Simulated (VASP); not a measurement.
# Zn2CuNi (P4/mmm) in VASP: further runs

Zn2CuNi is run at these levels: PBEsol; tasks: single point.

Program: VASP 6.6.1. These are calculated values, not measurements. Logs are shortened: lines on timing, memory, paths and dates and some standing lists are left out, and cuts for length are marked.

### Step 1. The cell of the first run

It takes space group P4/mmm (No. 123, tetragonal). Conventional cell: a = 2.756 Å, b = 2.756 Å, c = 6.348 Å, α = 90.00°, β = 90.00°, γ = 90.00°. Within 3.3 Å of Zn (site symmetry 4mm) lie 4 Ni at 2.48 Å and 4 Cu at 2.55 Å and 6 Zn at 2.76 to 3.28 Å. Within 3.4 Å of Cu (site symmetry 4/mmm) lie 8 Zn at 2.55 Å and 4 Cu at 2.76 Å and 2 Ni at 3.17 Å. Within 3.3 Å of Ni (site symmetry 4/mmm) lie 8 Zn at 2.48 Å and 4 Ni at 2.76 Å and 2 Cu at 3.17 Å.

### Step 2. Single point, PBEsol, collinear spin, ferromagnetic start

INCAR reads:

```
  ALGO = Normal
  EDIFF = 1E-6
  ENCUT = 520
  GGA = PS
  ISIF = 2
  ISMEAR = 1
  ISPIN = 2
  LASPH = T
  LCHARG = F
  LMAXMIX = 4
  LORBIT = 11
  LREAL = F
  LWAVE = F
  MAGMOM = 0.07 0.07 0.19 0.71
  NBANDS = 34
  NELM = 150
  NUPDOWN = 1.2
  PREC = Accurate
  SIGMA = 0.1
```

KPOINTS reads:

```
k-points
0
Gamma
  8 8 4
```

POSCAR reads:

```
Zn2CuNi
1.0
    2.7558760000      0.0000000000      0.0000000000
    0.0000000000      2.7558760000      0.0000000000
    0.0000000000      0.0000000000      6.3476230000
Zn Cu Ni
2 1 1
Direct
    0.5000000000      0.5000000000      0.2586430000
    0.5000000000      0.5000000000      0.7413570000
    0.0000000000      0.0000000000      0.0000000000
    0.0000000000      0.0000000000      0.5000000000
```

Potentials or basis: VASP PAW PBE potentials, release 64 (Zn, Cu, Ni).

Run with:

```bash
$ cat potpaw_PBE.64/Zn/POTCAR potpaw_PBE.64/Cu/POTCAR potpaw_PBE.64/Ni/POTCAR > POTCAR
$ mpirun -np 1 vasp_std > vasp.out
```

OUTCAR:

```text
EDIFF = 1E-6
   ENCUT = 520
   GGA = PS
   ISIF = 2
   ISMEAR = 1
   ISPIN = 2
   LASPH = T
   LORBIT = 11
   LREAL = F
   NELM = 150
   NUPDOWN = 1.2
   PREC = Accurate

 ion  position               nearest neighbor table
   1  0.500  0.500  0.259-   4 2.48   4 2.48   4 2.48   4 2.48   3 2.55   3 2.55   3 2.55   3 2.55

   2  0.500  0.500  0.741-   4 2.48   4 2.48   4 2.48   4 2.48   3 2.55   3 2.55   3 2.55   3 2.55

   3  0.000  0.000  0.000-   1 2.55   2 2.55   1 2.55   2 2.55   1 2.55   2 2.55   1 2.55   2 2.55

   4  0.000  0.000  0.500-   1 2.48   2 2.48   1 2.48   2 2.48   1 2.48   2 2.48   1 2.48   2 2.48

  LATTYP: Found a simple tetragonal cell.
 ALAT       =     2.7558760000
 C/A-ratio  =     2.3033050108

  Lattice vectors:

 A1 = (   2.7558760000,   0.0000000000,   0.0000000000)
 A2 = (   0.0000000000,   2.7558760000,   0.0000000000)
 A3 = (   0.0000000000,   0.0000000000,   6.3476230000)

Analysis of symmetry for initial positions (statically):
=====================================================================
 Subroutine PRICEL returns:
 Original cell was already a primitive cell.

 Routine SETGRP: Setting up the symmetry group for a
 simple tetragonal supercell.

 Subroutine GETGRP returns: Found 16 space group operations
 (whereof 16 operations were pure point group operations)
 out of a pool of 16 trial point group operations.

The static configuration has the point symmetry D_4h.

Analysis of symmetry for dynamics (positions and initial velocities):
=====================================================================
 Subroutine PRICEL returns:
 Original cell was already a primitive cell.

 Routine SETGRP: Setting up the symmetry group for a
 simple tetragonal supercell.

 Subroutine GETGRP returns: Found 16 space group operations
 (whereof 16 operations were pure point group operations)
 out of a pool of 16 trial point group operations.

The dynamic configuration has the point symmetry D_4h.

Analysis of structural, dynamic, and magnetic symmetry:
=====================================================================
 Subroutine PRICEL returns:
 Original cell was already a primitive cell.

 Routine SETGRP: Setting up the symmetry group for a
 simple tetragonal supercell.

 Subroutine GETGRP returns: Found 16 space group operations
 (whereof 16 operations were pure point group operations)
 out of a pool of 16 trial point group operations.

The overall configuration has the point symmetry D_4h.

 Subroutine INISYM returns: Found 16 space group operations
 (whereof 16 operations are pure point group operations),
 and found     1 'primitive' translations

----------------------------------------------------------------------------------------

                                     Primitive cell

  volume of cell :      48.2093

  direct lattice vectors                    reciprocal lattice vectors
     2.755876000  0.000000000  0.000000000     0.362861029  0.000000000  0.000000000
     0.000000000  2.755876000  0.000000000     0.000000000  0.362861029  0.000000000
     0.000000000  0.000000000  6.347623000     0.000000000  0.000000000  0.157539287

  length of vectors
     2.755876000  2.755876000  6.347623000     0.362861029  0.362861029  0.157539287

  position of ions in fractional coordinates (direct lattice)
     0.500000000  0.500000000  0.258643000
     0.500000000  0.500000000  0.741357000
     0.000000000  0.000000000  0.000000000
     0.000000000  0.000000000  0.500000000

  ion indices of the primitive-cell ions
   primitive index   ion index
                 1           1
                 2           2
                 3           3
                 4           4

----------------------------------------------------------------------------------------

 KPOINTS: k-points

Automatic generation of k-mesh.
 Grid dimensions read from file:
 generate k-points for:    8    8    4

 Generating k-lattice:

  Cartesian coordinates                     Fractional coordinates (reciprocal lattice)
     0.045357629  0.000000000  0.000000000     0.125000000  0.000000000  0.000000000
     0.000000000  0.045357629  0.000000000     0.000000000  0.125000000  0.000000000
     0.000000000  0.000000000  0.039384822     0.000000000  0.000000000  0.250000000

  Length of vectors
     0.045357629  0.045357629  0.039384822

  Shift w.r.t. Gamma in fractional coordinates (k-lattice)
     0.000000000  0.000000000  0.000000000

 Subroutine IBZKPT returns following result:
 ===========================================

 Found     45 irreducible k-points:

 Following reciprocal coordinates:
            Coordinates               Weight
  0.000000  0.000000  0.000000      1.000000
  0.125000  0.000000  0.000000      4.000000
  0.250000  0.000000  0.000000      4.000000
  0.375000  0.000000  0.000000      4.000000
  0.500000  0.000000  0.000000      2.000000
  0.125000  0.125000  0.000000      4.000000
[... 16 lines left out ...]
  0.375000  0.125000  0.250000     16.000000
  0.500000  0.125000  0.250000      8.000000
 [... further k-points ...]
   k-points           NKPTS =     45   k-points in BZ     NKDIM =     45   number of bands    NBANDS=     34
   number of dos      NEDOS =    301   number of ions     NIONS =      4
   total plane-waves  NPLWV =  19200
   dimension x,y,z NGX =    20 NGY =   20 NGZ =   48
   dimension x,y,z NGXF=    40 NGYF=   40 NGZF=   96
   ions per type =               2   1   1
   NGX,Y,Z   is equivalent  to a cutoff of  12.06, 12.06, 12.57 a.u.
   NGXF,Y,Z  is equivalent  to a cutoff of  24.13, 24.13, 25.14 a.u.
 SYSTEM =  unknown system
   PREC   = accura    normal or accurate (medium, high low for compatibility)
   ISTART =      0    job   : 0-new  1-cont  2-samecut
   ICHARG =      2    charge: 1-file 2-atom 10-const
   ISPIN  =      2    spin polarized calculation?
   LNONCOLLINEAR =      F non collinear calculations
   LSORBIT =      F    spin-orbit coupling
   LASPH  =      T    aspherical Exc in radial PAW
   ENCUT  =  520.0 eV  38.22 Ry    6.18 a.u.   5.12  5.12 11.80*2*pi/ulx,y,z
   NELM   =    150;   NELMIN=  2; NELMDL= -5     # of ELM steps
   EDIFF  = 0.1E-05   stopping-criterion for ELM
   LREAL  =      F    real-space projection
   EDIFFG = 0.1E-04   stopping-criterion for IOM
   NSW    =      0    number of steps for IOM
   IBRION =     -1    ionic relax: 0-MD 1-quasi-New 2-CG
   NFREE  =      0    steps in history (QN), initial steepest desc. (CG)
   ISIF   =      2    stress and relaxation
   ISYM   =      2    0-nonsym 1-usesym 2-fastsym
   POTIM  = 0.5000    time-step for ionic-motion
   TEBEG  =    0.0;   TEEND  =   0.0 temperature during run
   PSTRESS=    0.0 pullay stress
   NELECT =      45.0000    total number of electrons
   NUPDOWN=       1.2000    fix difference up-down
   EMIN   =  10.00;   EMAX   =-10.00  energy-range for DOS
   EFERMI =   0.00;   METHOD = LEGACY
   ISMEAR =     1;   SIGMA  =   0.10  broadening in eV -4-tet -1-fermi 0-gaus
   EFERMI_NEDOS =   21; number of points for ismear=-14 and -15
   IALGO  =     38    algorithm
   IMIX   =      4    mixing-type and parameters
     AMIX     =   0.40;   BMIX     =  1.00
     AMIX_MAG =   1.60;   BMIX_MAG =  1.00
  volume/ion in A,a.u.               =      12.05        81.33
  Fermi-wavevector in a.u.,A,eV,Ry     =   1.599934  3.023438 34.828059  2.559790
  Thomas-Fermi vector in A             =   2.697149
   LORBIT       =     11    0 simple, 1 ext, 2 COOP (PROOUT), +10 PAW based schemes
   GGA     = PS    functional components
   LHFCALC =     F    Hartree Fock is set to
   AEXX    =    0.0000 exact exchange contribution
   IVDW    =     0    specifies the selected vdW correction
   LEPSILON=     F    determine dielectric tensor
   LRPA    =     F    only Hartree local field effects (RPA)
 spin polarized calculation
 Methfessel and Paxton  Order N= 1 SIGMA  =   0.10
  energy-cutoff  :      520.00
  volume of cell :       48.21
 maximum number of plane-waves:      1318
   NGX = 11   NGY = 11   NGZ = 23

 number of electron      44.9999949 magnetization       1.1999501

 Free energy of the ion-electron system (eV)
  ---------------------------------------------------
  ext. energy  EPLUGINS =         0.00000000
  ---------------------------------------------------
  free energy    TOTEN  =       -13.97154180 eV

  energy without entropy =      -13.97124246  energy(sigma->0) =      -13.97144202

 E-fermi :   5.2727     XC(G=0): -12.8932

 val. band max:        6.5736785960   @ k =   0.5000   0.2500   0.0000
 cond. band min:       5.3249643156   @ k =   0.5000   0.3750   0.2500
 fundamental gap:     -1.2487142804
 Fermi energy:         6.6329382894

 spin component 1

 k-point     1 :       0.0000    0.0000    0.0000
  band No.  band energies     occupation
      1      -4.6384      1.00000
      2      -2.2591      1.00000
      3      -1.9242      1.00000
      4      -1.8799      1.00000
      5      -1.7466      1.00000
      6      -1.1344      1.00000
[... 877 lines left out ...]
     33      20.9795      0.00000
     34      21.9797      0.00000

 [... further k-points ...]

 spin component 2

 k-point     1 :       0.0000    0.0000    0.0000
  band No.  band energies     occupation
      1      -4.4321      1.00000
      2      -2.1335      1.00000
      3      -1.8638      1.00000
      4      -1.8150      1.00000
      5      -1.7004      1.00000
      6      -1.0934      1.00000
[... 877 lines left out ...]
     33      21.1632      0.00000
     34      22.2331      0.00000

 [... further k-points ...]

------------------------ aborting loop because EDIFF is reached ----------------------------------------

  FORCE on cell =-STRESS in cart. coord.  units (eV):
  Direction    XX          YY          ZZ          XY          YZ          ZX
  --------------------------------------------------------------------------------------
  -------------------------------------------------------------------------------------
  Total        0.1537482      0.1537482      0.0328400      0.0000000      0.0000000      0.0000000
  in kB        5.1096371      5.1096371      1.0913991      0.0000000      0.0000000      0.0000000
  external PRESSURE =       3.7702244 kB  Pullay stress =       0.0000000 kB

 VOLUME and BASIS-vectors are now :
 -----------------------------------------------------------------------------
  energy-cutoff  :      520.00
  volume of cell :       48.21
      direct lattice vectors                 reciprocal lattice vectors
     2.755876000  0.000000000  0.000000000     0.362861029  0.000000000  0.000000000
     0.000000000  2.755876000  0.000000000     0.000000000  0.362861029  0.000000000
     0.000000000  0.000000000  6.347623000     0.000000000  0.000000000  0.157539287

 POSITION                                       TOTAL-FORCE (eV/Angst)
 -----------------------------------------------------------------------------------
      1.37794      1.37794      1.64177         0.000000      0.000000     -0.030391
      1.37794      1.37794      4.70585        -0.000000      0.000000      0.030391
      0.00000      0.00000      0.00000         0.000000      0.000000      0.000000
      0.00000      0.00000      3.17381         0.000000      0.000000      0.000000
 -----------------------------------------------------------------------------------
    total drift:                               -0.000000     -0.000000      0.000000

  FREE ENERGIE OF THE ION-ELECTRON SYSTEM (eV)
  ---------------------------------------------------
  free  energy   TOTEN  =       -13.9715418012 eV

  energy  without entropy=      -13.9712424617  energy(sigma->0) =      -13.97144202

 total charge

# of ion       s       p       d       tot
------------------------------------------
    1        0.607   0.571   9.744  10.923
    2        0.607   0.571   9.744  10.923
    3        0.438   0.398   9.170  10.006
    4        0.450   0.466   8.404   9.320
--------------------------------------------------
tot          2.102   2.007  37.062  41.171

 magnetization (x)

# of ion       s       p       d       tot
------------------------------------------
    1        0.014   0.055   0.017   0.087
    2        0.014   0.055   0.017   0.087
    3        0.031   0.056   0.095   0.182
    4        0.023   0.047   0.583   0.653
--------------------------------------------------
tot          0.082   0.213   0.714   1.008
```

Run time: 92 s. Hardware: 1 thread of Intel Xeon Platinum 8488C (Sapphire Rapids), shared host; peak memory 0.23 GiB.

Results:

- Free energy: -13.9715 eV
- Pressure: 0.4 GPa
- Largest force: 0.030 eV/Å
- Net moment: 1.20 μB per cell
- Site moments: Zn +0.09; Cu +0.18; Ni +0.65 μB
- Valence electrons inside the program's atomic spheres: Zn 10.92; Cu 10.01; Ni 9.32

Forces in eV/Å, atoms in the order of the input:
```
Zn   0.000  0.000 -0.030
Zn   0.000  0.000  0.030
Cu   0.000  0.000  0.000
Ni   0.000  0.000  0.000
```

Stress tensor (GPa, compression positive):
```
0.51 0.00 0.00
0.00 0.51 0.00
0.00 0.00 0.11
```

Caveat: the PAW data sets were made with another functional, which shifts forces and pressure a little; the total moment is fixed, so each spin has its own Fermi level.

### Step 3. Single point, PBEsol, collinear spin, ferromagnetic start

INCAR reads:

```
SYSTEM = Zn2CuNi
ALGO     = Normal         ! electronic algorithm
EDIFF    = 1E-6           ! SCF threshold, eV
ENCUT    = 520            ! plane-wave cutoff, eV
GGA      = PS             ! functional
ISIF     = 2              ! what is computed and relaxed
ISMEAR   = 1              ! smearing method
ISPIN    = 2              ! spin polarisation
LASPH    = .True.         ! aspherical terms in the spheres
LCHARG   = .False.        ! write CHGCAR
LMAXMIX  = 4              ! l up to which the mixer works
LORBIT   = 11             ! projections on sites
LREAL    = .False.        ! projectors in reciprocal space
LWAVE    = .False.        ! write WAVECAR
MAGMOM   = 0.1 0.1 0.24 0.85 ! initial moments
NBANDS   = 34             ! bands
NELM     = 150            ! most SCF steps
NUPDOWN  = 1.5            ! fixed moment
PREC     = Accurate       ! precision mode
SIGMA    = 0.1            ! smearing width, eV
```

KPOINTS reads:

```
k-points
0
Gamma
  8 8 4
  0 0 0
```

POSCAR is that of step 2.

Potentials or basis: VASP PAW PBE potentials, release 64 (Zn, Cu, Ni).

Run with:

```bash
$ cat potpaw_PBE.64/Zn/POTCAR potpaw_PBE.64/Cu/POTCAR potpaw_PBE.64/Ni/POTCAR > POTCAR
$ mpirun -np 1 vasp_std > vasp.out
```

Run time: 93 s. Hardware: 1 thread of Intel Xeon Platinum 8488C (Sapphire Rapids), shared host; peak memory 0.25 GiB.

Results (log left out):

```yaml
Free_energy: -13.7469 eV
Pressure: 1.0 GPa
Largest_force: 0.062 eV/Å
Net_moment: 1.50 μB per cell
Site_moments: Zn +0.12; Cu +0.23; Ni +0.79 μB
Valence_electrons_inside_the_program's_atomic_spheres: Zn 10.93; Cu 10.00; Ni 9.31
```

Forces on the atoms (eV/Å):
```
Zn   0.000  0.000 -0.062
Zn   0.000  0.000  0.062
Cu   0.000  0.000  0.000
Ni   0.000  0.000  0.000
```

Stress tensor (GPa, compression positive):
```
 1.78  0.00  0.00
 0.00  1.78  0.00
 0.00  0.00 -0.56
```

Caveat: the PAW data sets were made with another functional, which shifts forces and pressure a little; the total moment is fixed, so each spin has its own Fermi level.

(Part 1 of 2 ends here.)
